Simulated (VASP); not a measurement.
A run of VASP 6.6.1:

INCAR

```
PREC     = Accurate       # precision mode
ENCUT    = 520            # plane-wave cutoff, eV
EDIFF    = 1E-6           # SCF threshold, eV
ISMEAR   = 0              # smearing method
SIGMA    = 0.1            # smearing width, eV
LREAL    = F              # projectors in reciprocal space
LASPH    = T              # aspherical terms in the spheres
NELM     = 100            # most SCF steps
ALGO     = Normal         # electronic algorithm
ISIF     = 2              # what is computed and relaxed
LWAVE    = F              # write WAVECAR
LCHARG   = F              # write CHGCAR
GGA      = PE             # functional
NBANDS   = 28             # bands
```

Contents of KPOINTS:

```
Automatic mesh
0
Gamma
  4 4 4
```

File POSCAR:

```
RbBa3
1.0
    0.0000000000      5.1811550000      5.1811550000
    5.1811550000      0.0000000000      5.1811550000
    5.1811550000      5.1811550000      0.0000000000
Rb Ba
1 3
Direct
    0.0000000000      0.0000000000      0.0000000000
    0.2500000000      0.2500000000      0.2500000000
    0.7500000000      0.7500000000      0.7500000000
    0.5000000000      0.5000000000      0.5000000000
```

Potentials or basis: VASP PAW PBE potentials, release 64 (Rb_sv, Ba_sv).

Launch:

```console
$ cat potpaw_PBE.64/Rb_sv/POTCAR potpaw_PBE.64/Ba_sv/POTCAR > POTCAR
$ mpirun -np 1 vasp_std > vasp.out
```

Hardware: 1 thread of Intel(R) Xeon(R) Platinum 8488C (Sapphire Rapids), on a shared host.

Q: Estimate the wall time of this run.

A: Run time: 91 s on 1 thread of Intel(R) Xeon(R) Platinum 8488C (Sapphire Rapids), on a shared host, peak memory 0.39 GiB. Counts: scf iterations 12, k points 8.
